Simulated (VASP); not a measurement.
**Lattice of FeNi (Tetrataenite), functional by functional**

Aim: relax FeNi (Tetrataenite) at several levels of theory and compare the cells. The starting structure is a measured crystal structure from the Crystallography Open Database. The first relaxation on each setting starts from this cell expanded by 3 % in volume.

Calculated with VASP 6.6.1; Kohn-Sham DFT with plane waves and PAW; PBEsol, LDA, PBE, PBEsol + D3(BJ) and r2SCAN.

### Step 1. The structure

The structure is tetragonal, space group P4/mmm (No. 123). Conventional cell: a = 2.533 Å, b = 2.533 Å, c = 3.582 Å, α = 90.00°, β = 90.00°, γ = 90.00°. Nearest to Ni lie 8 Fe at 2.53 Å and 4 Ni at 2.53 Å. Nearest to Fe lie 8 Ni at 2.53 Å and 4 Fe at 2.53 Å. Farther neighbours are not listed.

Coordinates:

```
Ni Fe
1.0
     2.53300    0.00000    0.00000
     0.00000    2.53300    0.00000
     0.00000    0.00000    3.58200
Ni Fe
1 1
Direct
  0.50000 0.50000 0.50000
  0.00000 0.00000 0.00000
```

### Step 2. Relaxation with PBEsol

PBEsol restores the gradient expansion of exchange and is tuned for the cells of solids. This run starts from the cell of an earlier relaxation, which isn't shown; the restart sets up the plane waves anew.

INCAR reads:

```
SYSTEM = FeNi
PREC = Accurate
ENCUT = 450
EDIFF = 1E-06
NELM = 100
ISMEAR = 1
SIGMA = 0.15
LREAL = .FALSE.
ALGO = Normal
GGA = PS
NBANDS = 16
ISPIN = 2
MAGMOM = 1 3
LMAXMIX = 4
LORBIT = 11
LWAVE = .FALSE.
LCHARG = .FALSE.
KPAR = 4
IBRION = 2
NSW = 50
ISIF = 3
EDIFFG = -0.006
```

POSCAR reads:

```
FeNi
1.0
    2.4680860064      0.0000000000      0.0000000000
    0.0000000000      2.4680860064      0.0000000000
    0.0000000000      0.0000000000      3.5321317086
Ni Fe
1 1
Direct
    0.5000000000      0.5000000000      0.5000000000
    0.0000000000      0.0000000000      0.0000000000
```

KPOINTS reads:

```
Automatic mesh
0
Gamma
18 18 12
0 0 0
```

The projector-augmented-wave data sets are Ni and Fe (PBE family, release 64).

Run with:

```sh
mpirun -np 4 vasp_std
```

The log of the run:

```text
[banner, memory and clock lines left out]
running    4 mpi-ranks, on    1 nodes
 distrk:  each k-point on    1 cores,    4 groups
 distr:  one band on    1 cores,    1 groups

 POSCAR found type information on POSCAR NiFe
 POSCAR found :  2 types and       2 ions
|                                                                             |
|               ----> ADVICE to this user running VASP <----                  |
|                                                                             |
|     You enforced a specific xc type in the INCAR file but a different       |
|     [... a line on the potential file left out ...]
|     I HOPE YOU KNOW WHAT YOU ARE DOING!                                     |
|                                                                             |

 LDA part: xc-table for (Slater+PW92), standard interpolation
 POSCAR, INCAR and KPOINTS ok, starting setup
 FFT: planning ... GRIDC
 FFT: planning ... GRID_SOFT
 FFT: planning ... GRID
 WAVECAR not read
 entering main loop
       N       E                     dE             d eps       ncg     rms          rms(c)
DAV:   1     0.691915469724E+02    0.69192E+02   -0.80639E+03 26488   0.142E+03
DAV:   2    -0.155729568228E+02   -0.84765E+02   -0.77765E+02 24768   0.230E+02
DAV:   3    -0.175138518620E+02   -0.19409E+01   -0.19026E+01 30360   0.482E+01
DAV:   4    -0.175330857434E+02   -0.19234E-01   -0.19230E-01 32352   0.387E+00
DAV:   5    -0.175334096616E+02   -0.32392E-03   -0.32392E-03 30992   0.452E-01    0.167E+01
DAV:   6    -0.156828421555E+02    0.18506E+01   -0.12955E+01 26144   0.768E+01    0.989E+00
DAV:   7    -0.165950377573E+02   -0.91220E+00   -0.62203E+00 32120   0.732E+01    0.197E+01
DAV:   8    -0.151766584266E+02    0.14184E+01   -0.29513E+00 32904   0.516E+01    0.388E+00
DAV:   9    -0.151717040241E+02    0.49544E-02   -0.11711E-01 30152   0.518E+00    0.185E+00
DAV:  10    -0.151597321713E+02    0.11972E-01   -0.10422E-02 39840   0.218E+00    0.649E-01
DAV:  11    -0.151584196581E+02    0.13125E-02   -0.10647E-03 37064   0.614E-01    0.198E-01
DAV:  12    -0.151584672026E+02   -0.47544E-04   -0.25967E-04 36184   0.280E-01    0.741E-02
DAV:  13    -0.151584740383E+02   -0.68357E-05   -0.20748E-05 30760   0.953E-02    0.313E-02
DAV:  14    -0.151584769173E+02   -0.28790E-05   -0.29055E-06 24712   0.308E-02    0.130E-02
DAV:  15    -0.151584766893E+02    0.22798E-06   -0.57251E-07 13672   0.134E-02
   1 F= -.15158477E+02 E0= -.15158616E+02  d E =-.151585E+02  mag=     3.1654
 curvature:   0.00 expect dE= 0.000E+00 dE for cont linesearch  0.000E+00
 trial: gam= 0.00000 g(F)=  0.000E+00 g(S)=  0.344E-05 ort = 0.000E+00 (trialstep = 0.100E+01)
 search vector abs. value=  0.344E-05
 reached required accuracy - stopping structural energy minimisation
```

Elapsed: 2.3 min, on 4 MPI ranks of AMD EPYC 7R43, shared host; peak memory 0.96 GiB.

The logs omit lines about the potential files and the build; timing stands in the text.

OUTCAR, selected parts (step 2):

```text
ion  position               nearest neighbor table
   1  0.500  0.500  0.500-   2 2.48   2 2.48   2 2.48   2 2.48   2 2.48   2 2.48   2 2.48   2 2.48

  LATTYP: Found a simple tetragonal cell.
 ALAT       =     2.4680860064
 C/A-ratio  =     1.4311218083

 Subroutine GETGRP returns: Found 16 space group operations
 (whereof 16 operations were pure point group operations)

The static configuration has the point symmetry D_4h.

 Found    385 irreducible k-points:

   k-points           NKPTS =    385   k-points in BZ     NKDIM =    385   number of bands    NBANDS=     16

   dimension x,y,z NGX =    18 NGY =   18 NGZ =   24
   dimension x,y,z NGXF=    36 NGYF=   36 NGZF=   48

   ENCUT  =  450.0 eV  33.07 Ry    5.75 a.u.   4.27  4.27  6.11*2*pi/ulx,y,z

   NELECT =      18.0000    total number of electrons

 k-points in reciprocal lattice and weights: Automatic mesh
   0.00000000  0.00000000  0.00000000       0.000
   0.05555556  0.00000000  0.00000000       0.001
   0.11111111  0.00000000  0.00000000       0.001
   0.16666667  0.00000000  0.00000000       0.001
   0.22222222  0.00000000  0.00000000       0.001
   0.27777778  0.00000000  0.00000000       0.001
   0.33333333  0.00000000  0.00000000       0.001
   0.38888889  0.00000000  0.00000000       0.001
   0.44444444  0.00000000  0.00000000       0.001
[...]
0.50000000  0.44444444  0.50000000       0.001
   0.50000000  0.50000000  0.50000000       0.000

 average (electrostatic) potential at core
       1 -83.2650       2 -41.1230

 E-fermi :   7.9200

 spin component 1
 k-point     1 :       0.0000    0.0000    0.0000
  band No.  band energies     occupation
    ...
      7       6.3747      1.00000
      8       6.5831      1.00000
      9       7.3680      1.00000
     10       7.5904      1.00402
     11       7.5904      1.00402
     12      10.1880     -0.00000
     13      17.4629      0.00000
     14      23.0637      0.00000
     15      23.0637      0.00000
     16      28.1337      0.00000

 k-point     2 :       0.0556    0.0000    0.0000
  band No.  band energies     occupation
    ...
      7       6.3775      1.00000
      8       6.5621      1.00000
      9       7.3269      1.00000
     10       7.3679      1.00000
     11       7.5759      1.00276
     12      10.4906     -0.00000
     13      17.4763      0.00000
     14      22.2633      0.00000
     15      23.1935      0.00000
     16      28.5900      0.00000

 k-point     3 :       0.1111    0.0000    0.0000
  band No.  band energies     occupation
    ...
      7       6.3927      1.00000
      8       6.5020      1.00000
      9       6.8870      1.00000
     10       7.2106      1.00000
     11       7.5323      1.00079
     12      11.2121      0.00000
     13      17.5082      0.00000
     14      20.5935      0.00000
     15      23.5760      0.00000
     16      29.2006      0.00000

 k-point     4 :       0.1667    0.0000    0.0000
  band No.  band energies     occupation
    ...
      7       6.3592      1.00000
      8       6.4118      1.00000
      9       6.4440      1.00000
     10       7.0371      1.00000
     11       7.4604      1.00006
     12      12.1424      0.00000
     13      17.4540      0.00000
     14      18.8458      0.00000
     15      24.1930      0.00000
     16      29.0835      0.00000

 k-point     5 :       0.2222    0.0000    0.0000
  band No.  band energies     occupation
    ...
      7       5.8702      1.00000
      8       6.3044      1.00000
      9       6.5743      1.00000
     10       6.8311      1.00000
     11       7.3611      1.00000
     12      13.1979      0.00000
     13      16.4221      0.00000
     14      18.1543      0.00000
     15      25.0191      0.00000
     16      27.5658      0.00000

 k-point     6 :       0.2778    0.0000    0.0000
  band No.  band energies     occupation
    ...
      7       5.7790      1.00000
      8       6.1944      1.00000
      9       6.6182      1.00000
     10       6.8191      1.00000
     11       7.2363      1.00000
     12      14.3472      0.00000
     13      14.7070      0.00000
     14      18.3343      0.00000
     15      25.9493      0.00000
     16      26.0275      0.00000

  Total        0.0007383      0.0007383      0.0118943      0.0000000      0.0000000      0.0000000
  in kB        0.0549773      0.0549773      0.8857137      0.0000000      0.0000000      0.0000000
  external PRESSURE =       0.3318894 kB  Pullay stress =       0.0000000 kB

  energy-cutoff  :      450.00
  volume of cell :       21.52
      direct lattice vectors                 reciprocal lattice vectors
     2.468086006  0.000000000  0.000000000     0.405172266  0.000000000  0.000000000
     0.000000000  2.468086006  0.000000000     0.000000000  0.405172266  0.000000000
     0.000000000  0.000000000  3.532131709     0.000000000  0.000000000  0.283115150

 POSITION                                       TOTAL-FORCE (eV/Angst)
 -----------------------------------------------------------------------------------
      1.23404      1.23404      1.76607         0.000000      0.000000      0.000000
      0.00000      0.00000      0.00000         0.000000      0.000000      0.000000
 -----------------------------------------------------------------------------------
    total drift:                                0.000000     -0.000000     -0.000000

  FREE ENERGIE OF THE ION-ELECTRON SYSTEM (eV)
  ---------------------------------------------------
  free  energy   TOTEN  =       -15.1584766893 eV

  energy  without entropy=      -15.1588943119  energy(sigma->0) =      -15.15861590

 reached required accuracy - stopping structural energy minimisation

 total charge
# of ion       s       p       d       tot
------------------------------------------
    1        0.538   0.578   8.330   9.446
    2        0.495   0.544   6.231   7.270
--------------------------------------------------
tot          1.033   1.122  14.561  16.717

 magnetization (x)
# of ion       s       p       d       tot
------------------------------------------
    1       -0.027  -0.061   0.703   0.615
    2       -0.001  -0.020   2.558   2.537
--------------------------------------------------
tot         -0.028  -0.081   3.261   3.152

[... 6 further parts left out ...]
```

CONTCAR:

```
FeNi
   1.00000000000000
     2.4680860064000001    0.0000000000000000    0.0000000000000000
     0.0000000000000000    2.4680860064000001    0.0000000000000000
     0.0000000000000000    0.0000000000000000    3.5321317086000001
  Ni              Fe
     1     1
Direct
     0.5000000000000000    0.5000000000000000    0.5000000000000000
     0.0000000000000000    0.0000000000000000    0.0000000000000000
```

The PAW data sets were made with PBE, which is usual practice but a small mismatch for other functionals. The run keeps the 16 symmetry operations of its start, so it cannot find a distortion of lower symmetry.

With PBEsol the relaxed cell holds 10.758 Å³ an atom, -6.38 % against the measured cell, with a = 2.468 Å and c = 3.532 Å.

### Step 3. Relaxation with LDA

LDA, the lowest rung, knows the local density alone. This run starts from the cell of an earlier relaxation, which isn't shown and was stopped at its time limit.

INCAR: that of step 2 with these lines changed.

```diff
@@ -9,3 +9,3 @@
 ALGO = Normal
-GGA = PS
+GGA = CA
 NBANDS = 16
```

POSCAR reads:

```
FeNi
1.0
    2.3798808567      0.0000000000      0.0000000000
    0.0000000000      2.3798808567      0.0000000000
    0.0000000000      0.0000000000      3.4591868544
Ni Fe
1 1
Direct
    0.5000000000      0.5000000000      0.5000000000
    0.0000000000      0.0000000000      0.0000000000
```

KPOINTS is that of step 2.

PAW data sets: Ni and Fe (LDA family, release 64).

Run with:

```sh
mpirun -np 4 vasp_std
```

The log of the run:

```text
[banner, memory and clock lines left out]
running    4 mpi-ranks, on    1 nodes
[...]
LDA part: xc-table for (Slater(with rela. corr.)+CA(PZ))
 , standard interpolation
 POSCAR, INCAR and KPOINTS ok, starting setup
[...]
entering main loop
       N       E                     dE             d eps       ncg     rms          rms(c)
DAV:   1     0.689822851616E+02    0.68982E+02   -0.80147E+03 26896   0.148E+03
DAV:   2    -0.160052689530E+02   -0.84988E+02   -0.77946E+02 24776   0.236E+02
DAV:   3    -0.180229674116E+02   -0.20177E+01   -0.19793E+01 30568   0.502E+01
DAV:   4    -0.180447922052E+02   -0.21825E-01   -0.21820E-01 32096   0.423E+00
[...]
DAV:  14    -0.158251316064E+02   -0.12398E-04   -0.12774E-05 33200   0.765E-02    0.229E-02
DAV:  15    -0.158251297916E+02    0.18148E-05   -0.11284E-06 15896   0.214E-02    0.793E-03
DAV:  16    -0.158251296090E+02    0.18260E-06   -0.29623E-07 13272   0.100E-02
   1 F= -.15825130E+02 E0= -.15825787E+02  d E =-.158251E+02  mag=     2.7514
[... from here on, the cycles between the ionic steps are left out ...]
   2 F= -.15805127E+02 E0= -.15805585E+02  d E =0.200030E-01  mag=     3.0616
   3 F= -.15862547E+02 E0= -.15862823E+02  d E =-.374172E-01  mag=     2.9139
   4 F= -.15862515E+02 E0= -.15862792E+02  d E =-.373858E-01  mag=     2.9170
   5 F= -.15862618E+02 E0= -.15862899E+02  d E =-.102611E-03  mag=     2.9143
   6 F= -.15862621E+02 E0= -.15862902E+02  d E =-.106021E-03  mag=     2.9146
   7 F= -.15862620E+02 E0= -.15862900E+02  d E =-.104876E-03  mag=     2.9148
   8 F= -.15862671E+02 E0= -.15862959E+02  d E =-.506411E-04  mag=     2.9214
   9 F= -.15862679E+02 E0= -.15862974E+02  d E =-.582944E-04  mag=     2.9254
  10 F= -.15862678E+02 E0= -.15862975E+02  d E =-.573242E-04  mag=     2.9264
[...]
reached required accuracy - stopping structural energy minimisation
```

Wall time 10 min (4 MPI ranks); peak memory 0.89 GiB.

From OUTCAR (step 3):

```text
  Total       -0.0025426     -0.0025426     -0.0092090      0.0000000      0.0000000      0.0000000
  in kB       -0.1978344     -0.1978344     -0.7165424      0.0000000      0.0000000      0.0000000
  external PRESSURE =      -0.3707371 kB  Pullay stress =       0.0000000 kB

 POSITION                                       TOTAL-FORCE (eV/Angst)
 -----------------------------------------------------------------------------------
      1.21101      1.21101      1.75509         0.000000      0.000000      0.000000
      0.00000      0.00000     -0.00000        -0.000000      0.000000      0.000000
 -----------------------------------------------------------------------------------
    total drift:                                0.000000      0.000000      0.000000

  FREE ENERGIE OF THE ION-ELECTRON SYSTEM (eV)
  ---------------------------------------------------
  free  energy   TOTEN  =       -15.8626776087 eV

  energy  without entropy=      -15.8635686112  energy(sigma->0) =      -15.86297461

 magnetization (x)
# of ion       s       p       d       tot
------------------------------------------
    1       -0.022  -0.047   0.671   0.602
    2       -0.002  -0.012   2.301   2.288
--------------------------------------------------
tot         -0.024  -0.058   2.972   2.890

[... 2 parts as in an earlier step ...]

[... 2 further parts left out ...]
[key lines of the parts left out:]
E-fermi :   8.3797
```

Logs of long relaxations may skip ionic steps without a mark.

With LDA the relaxed cell holds 10.296 Å³ an atom, -10.40 % against the measured cell, with a = 2.422 Å and c = 3.510 Å. That is -4.30 % from PBEsol.

### Step 4. Relaxation with PBE

PBE, the usual starting point, adds the gradient of the density. This run starts from the cell of an earlier relaxation, which isn't shown; the restart sets up the plane waves anew.

INCAR: that of step 3 with these lines changed.

```diff
@@ -9,3 +9,3 @@
 ALGO = Normal
-GGA = CA
+GGA = PE
 NBANDS = 16
```

POSCAR reads:

```
FeNi
1.0
    2.5109465311      0.0000000000      0.0000000000
    0.0000000000      2.5109465311      0.0000000000
    0.0000000000      0.0000000000      3.5837543451
Ni Fe
1 1
Direct
    0.5000000000      0.5000000000      0.5000000000
    0.0000000000      0.0000000000      0.0000000000
```

KPOINTS is that of step 3.

PAW data sets: Ni and Fe (PBE family, release 64).

Run with:

```sh
mpirun -np 4 vasp_std
```

The log of the run:

```text
[banner, memory and clock lines left out]
running    4 mpi-ranks, on    1 nodes
[...]
LDA part: xc-table for (Slater+PW92), standard interpolation
 POSCAR, INCAR and KPOINTS ok, starting setup
[...]
entering main loop
       N       E                     dE             d eps       ncg     rms          rms(c)
DAV:   1     0.717537328459E+02    0.71754E+02   -0.80716E+03 26208   0.140E+03
DAV:   2    -0.138454477951E+02   -0.85599E+02   -0.78695E+02 24776   0.230E+02
DAV:   3    -0.158242689237E+02   -0.19788E+01   -0.19400E+01 30136   0.486E+01
DAV:   4    -0.158436433782E+02   -0.19374E-01   -0.19371E-01 32920   0.389E+00
[...]
DAV:  13    -0.138388166256E+02    0.96393E-05   -0.25872E-05 37864   0.133E-01    0.340E-02
DAV:  14    -0.138388186945E+02   -0.20689E-05   -0.71153E-06 32312   0.570E-02    0.101E-02
DAV:  15    -0.138388190763E+02   -0.38184E-06   -0.10007E-06 14296   0.235E-02
   1 F= -.13838819E+02 E0= -.13838764E+02  d E =-.138388E+02  mag=     3.2452
[...]
reached required accuracy - stopping structural energy minimisation
```

Run time: 3.1 min. Hardware: 4 MPI ranks; peak memory 0.98 GiB.

From OUTCAR (step 4):

```text
  Total       -0.0026064     -0.0026064      0.0026705      0.0000000     -0.0000000     -0.0000000
  in kB       -0.1848180     -0.1848180      0.1893603      0.0000000     -0.0000000     -0.0000000
  external PRESSURE =      -0.0600919 kB  Pullay stress =       0.0000000 kB

 POSITION                                       TOTAL-FORCE (eV/Angst)
 -----------------------------------------------------------------------------------
      1.25547      1.25547      1.79188         0.000000      0.000000      0.000000
      0.00000      0.00000      0.00000         0.000000      0.000000      0.000000
 -----------------------------------------------------------------------------------
    total drift:                                0.000000     -0.000000     -0.000000

  FREE ENERGIE OF THE ION-ELECTRON SYSTEM (eV)
  ---------------------------------------------------
  free  energy   TOTEN  =       -13.8388190763 eV

  energy  without entropy=      -13.8386530493  energy(sigma->0) =      -13.83876373

 magnetization (x)
# of ion       s       p       d       tot
------------------------------------------
    1       -0.029  -0.065   0.708   0.614
    2        0.000  -0.023   2.665   2.642
--------------------------------------------------
tot         -0.029  -0.088   3.373   3.256

[... 2 parts as in an earlier step ...]

[... 2 further parts left out ...]
[key lines of the parts left out:]
E-fermi :   7.5389
```

With PBE the relaxed cell holds 11.298 Å³ an atom, -1.69 % against the measured cell, with a = 2.511 Å and c = 3.584 Å. That is +5.02 % from PBEsol.

[end of part 1 of 2]

[Lines on the potential files, build, host, timing and source positions are cut from VASP's logs without a mark.]

[Logs are printed without paths, hosts, clocks, repeated set-up lines and the standing remarks that a program may print on its own settings, such as how far it seeks lower states.]

[Hosts, paths, dates, database ids (printed as entryN), source tags and the programs' standing remarks are cut or masked in the printed files.]
